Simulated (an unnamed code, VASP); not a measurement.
# ZrO2 (Cubic zirconia): VASP beside the unnamed code, part 3 of 3

One calculation is typed for both programs; each brings its own data sets. How far apart do they land? The cell is taken from a series of runs on this material, whose earlier steps may have relaxed, scaled, displaced or heated it; both programs get it as it stands.

VASP 6.6.1 and the unnamed code.

So far: Starting point; VASP: zone-centre phonons, LDA, pair 1; the unnamed code: zone-centre phonons, LDA, pair 1; Comparison.

## (5) the unnamed code: zone-centre phonons, LDA, pair 2

Level of this step: the unnamed code beside VASP: Kohn-Sham DFT, plane waves, LDA (unnamed code).

Second derivatives magnify differences that forces hide, and they need a tight electronic threshold. The cell compared in this pair holds 30.27 Å³, against 29.80 Å³ for the pair before.

The cell is taken from a series of runs on this material, whose earlier steps may have relaxed, scaled, displaced or heated it; both programs get it as it stands.

input.yaml

```yaml
crystal:
  lattice:
    - [0.0, 2.4378397672, 2.5468795384]
    - [2.4378397672, 0.0, 2.5468795384]
    - [2.4378397672, 2.4378397672, 0.0]
  atoms:
    - { symbol: O, position: [0.25, 0.25, 0.25] }
    - { symbol: O, position: [0.75, 0.75, 0.75] }
    - { symbol: Zr, position: [0.0, 0.0, 0.0] }
kpoints:
  mp_grid: { grid: [8, 8, 8] }
hamiltonian:
  xc: lda
  pseudopotentials: { kind: paw, paw: { folder: soft_1 }, xc_functional: pbe }
scf:
  occupations: { method: fixed }
output:
  eigenvalues: true
phonons:
  method: dfpt
  dielectric: true
  rigid_motions: translations
```

Started as:

```console
dft run input.yaml --threads 4 --pin off --max-ram 10240MiB --backend cpu --events-out ev --progress --plain --runs-dir out
```

Numbers of over 12 decimals in the logs are rounded to 6 here.

Output:

```text
[...]
Crystal: 3 atoms, lattice volume = 30.273 Å³
Basis set: ecut = 420 eV, 577 PW (Γ), exchange–correlation on 48×48×48 points (8 copies of the dense FFT grid, shifted against one another)
Bands: 16, of which v1, the nominal top of the filled ones, is band 12 counted from 1 (11 counted from 0)
Symmetry: 16 space group operations
k-points: 260 of 512 (irreducible under 1 space group operation, time reversal used)
[...]
optical modes at Γ + LO–TO along q̂ = [1.0000, 0.0000, 0.0000]:
      ω (cm⁻¹)  modes    IR ((D/Å)²/amu)
[...]
optical modes at Γ + LO–TO along q̂ = [0.0000, 1.0000, 0.0000]:
      ω (cm⁻¹)  modes    IR ((D/Å)²/amu)
[...]
optical modes at Γ + LO–TO along q̂ = [0.0000, 0.0000, 1.0000]:
      ω (cm⁻¹)  modes    IR ((D/Å)²/amu)
        309.25      2            62.6971
        573.04      1             0.0000
        645.23      2             0.0000
        710.32      1            34.6481
[key lines of the parts left out:]
SCF converged after 9 iterations
Free energy (F): -5193.457442 eV
Fermi energy:    13.373713 eV
```

Run time: 1.7 min. Hardware: 4 threads of Intel Xeon at 2.50GHz (Skylake/Cascade Lake), shared host; peak memory 0.77 GiB.

## (6) VASP: zone-centre phonons, LDA, pair 2

The same cell, functional (in two slightly different forms) and mesh now go to VASP, with its own data sets.

INCAR

```
SYSTEM = ZrO2
PREC = Accurate
ENCUT = 600
EDIFF = 1E-08
NELM = 120
ISMEAR = 0
SIGMA = 0.01
LREAL = .FALSE.
ALGO = Normal
GGA = CA
NBANDS = 18
LASPH = .TRUE.
LORBIT = 11
LWAVE = .FALSE.
LCHARG = .FALSE.
ISIF = 2
IBRION = 8
LEPSILON = .TRUE.
GGA_COMPAT = .FALSE.
EFERMI = MIDGAP
KPAR = 2
```

POSCAR

```
ZrO2
1.0
    0.0000000000      2.4378397672      2.5468795384
    2.4378397672      0.0000000000      2.5468795384
    2.4378397672      2.4378397672      0.0000000000
O Zr
2 1
Direct
    0.2500000000      0.2500000000      0.2500000000
    0.7500000000      0.7500000000      0.7500000000
    0.0000000000      0.0000000000      0.0000000000
```

KPOINTS

```
Automatic mesh
0
Gamma
8 8 8
0 0 0
```

Potentials, in the order of the species: O and Zr_sv (LDA family, release 64).

Started as:

```console
mpirun -np 2 vasp_std
```

Output:

```text
[... set-up lines as in an earlier step ...]
 entering main loop
       N       E                     dE             d eps       ncg     rms          rms(c)
DAV:   1     0.203795003859E+03    0.20380E+03   -0.15882E+04  2124   0.155E+03
DAV:   2    -0.272051280353E+02   -0.23100E+03   -0.22482E+03  2620   0.385E+02
DAV:   3    -0.369811504847E+02   -0.97760E+01   -0.97288E+01  2810   0.765E+01
DAV:   4    -0.373003539123E+02   -0.31920E+00   -0.31895E+00  2880   0.112E+01
[...]
DAV:  14    -0.312397545862E+02    0.59035E-07   -0.19140E-07  2756   0.370E-03    0.383E-03
DAV:  15    -0.312397545737E+02    0.12520E-07   -0.35976E-08  2240   0.203E-03    0.331E-04
DAV:  16    -0.312397545736E+02    0.68212E-10   -0.35132E-09  1076   0.497E-04
   1 F= -.31239755E+02 E0= -.31239755E+02  d E =0.000000E+00
 Linear response reoptimize wavefunctions to high precision
DAV:   1    -0.312397545736E+02    0.39108E-10   -0.21504E-09  1652   0.314E-04
DAV:   2    -0.312397545736E+02   -0.45475E-12   -0.14870E-10  1074   0.769E-05
 Linear response G [H, r] |phi>, progress :
  Direction:   1
[...]
RMM:  17    -0.665948836886E+00   -0.30162E-06   -0.11268E-06  8342   0.218E-04    0.992E-05
 first order change of Fermi-energy   0.79892E-04
 force on displaced ion       3 direction 1 :  -8.723   0.000   0.000
 Born effective charge ion    3 direction 1 :   5.673   0.000   0.000
 Linear response progress:
  Degree of freedom:   4/  4
       N       E                     dE             d eps       ncg     rms          rms(c)
RMM:   1    -0.706047996564E+00   -0.70605E+00    0.19499E+00  2701   0.122E+01
RMM:   2    -0.659842220792E+00    0.46206E-01   -0.97117E-02  3266   0.219E+00    0.214E-01
RMM:   3    -0.662029687962E+00   -0.21875E-02   -0.31189E-02  3761   0.634E-01    0.806E-02
RMM:   4    -0.663752021076E+00   -0.17223E-02   -0.91752E-03  4687   0.272E-01    0.432E-02
[...]
RMM:  14    -0.664011937762E+00   -0.92056E-06   -0.18910E-07  4915   0.471E-04    0.787E-05
RMM:  15    -0.664011995141E+00   -0.57380E-07   -0.26408E-07  5114   0.330E-04    0.877E-05
RMM:  16    -0.664012007309E+00   -0.12168E-07    0.34524E-08  4966   0.236E-04    0.917E-05
 first order change of Fermi-energy  -0.21861E-04
 force on displaced ion       3 direction 3 :   0.000   0.000  -8.965
 Born effective charge ion    3 direction 3 :   0.000   0.000   5.963
 Born effective charges drift removed
 Linear response finished
```

From OUTCAR (step 6):

```text
  Total        4.1843332      4.1843332      0.1391288      0.0000000      0.0000000      0.0000000
  in kB      221.4563453    221.4563453      7.3634076      0.0000000      0.0000000      0.0000000
  external PRESSURE =     150.0920327 kB  Pullay stress =       0.0000000 kB

 POSITION                                       TOTAL-FORCE (eV/Angst)
 -----------------------------------------------------------------------------------
      1.21892      1.21892      1.27344        -0.000000     -0.000000     -0.000000
      3.65676      3.65676      3.82032         0.000000      0.000000      0.000000
      0.00000      0.00000      0.00000         0.000000     -0.000000     -0.000000
 -----------------------------------------------------------------------------------
    total drift:                                0.000000      0.000000      0.000000

 MACROSCOPIC STATIC DIELECTRIC TENSOR (including local field effects in DFT)
 ------------------------------------------------------
           5.705804     0.000000     0.000000
           0.000000     5.705804     0.000000
           0.000000     0.000000     6.014479
 ------------------------------------------------------

 MACROSCOPIC STATIC DIELECTRIC TENSOR IONIC CONTRIBUTION
 ------------------------------------------------------
          22.065718    -0.000000    -0.000000
          -0.000000    22.065718     0.000000
          -0.000000     0.000000    23.730945
 ------------------------------------------------------

[... 1 part as in an earlier step ...]

[... 1 further part left out ...]
```

## (7) Differences

Both answers:

```csv
quantity,unnamed code,VASP,difference
ε∞ xx,5.69,5.71,-0.21 %
ε∞ yy,5.69,5.71,-0.21 %
ε∞ zz,6.00,6.01,-0.21 %
Born charge of O1 (mean of the diagonal) (e),-2.89,-2.88,0.00
Born charge of Zr3 (mean of the diagonal) (e),5.77,5.77,0.00
optical mode 1 to 2 (cm⁻¹),309.2,316.2,-2.21 %
optical mode 3 (cm⁻¹),312.8,320.4,-2.40 %
optical mode 4 (cm⁻¹),573.0,576.6,-0.62 %
optical mode 5 to 6 (cm⁻¹),645.2,648.7,-0.53 %
```

Modes are paired by rising frequency, not by their patterns, so a pair may set unlike modes beside each other; they are those without the splitting of longitudinal modes.

## (8) What came out

* r.m.s. difference of the optical zone-centre modes, each program's sorted by frequency (zone-centre phonons, LDA, pair 1): 5.6 cm⁻¹
* difference in optical mode 3 (zone-centre phonons, LDA, pair 1): -2.4 %
* r.m.s. difference of the optical zone-centre modes, each program's sorted by frequency (zone-centre phonons, LDA, pair 2): 5.7 cm⁻¹
* difference in optical mode 3 (zone-centre phonons, LDA, pair 2): -2.4 %

What this shows: The r.m.s. difference of the optical zone-centre modes, each program's sorted by frequency is 5.6 cm⁻¹ (zone-centre phonons, LDA, pair 1). Among the rows given in per cent, the largest difference of the zone-centre phonons, LDA, pair 1 pair is in optical mode 3, -2.4 %. Among the rows given in per cent, the largest difference of the zone-centre phonons, LDA, pair 2 pair is in optical mode 3, -2.4 %. Such differences can come from data sets, numerical settings and the points named under the comparisons, not from the functional's error against experiment.

[Lines on the potential files, build, host, timing and source positions are cut from VASP's logs without a mark.]

[Logs are printed without paths, hosts, clocks, repeated set-up lines and the standing remarks that a program may print on its own settings, such as how far it seeks lower states.]

[Hosts, paths, dates, database ids (printed as entryN), source tags and the programs' standing remarks are cut or masked in the printed files.]

[VASP runs that did not converge can be left out without a line of their own.]
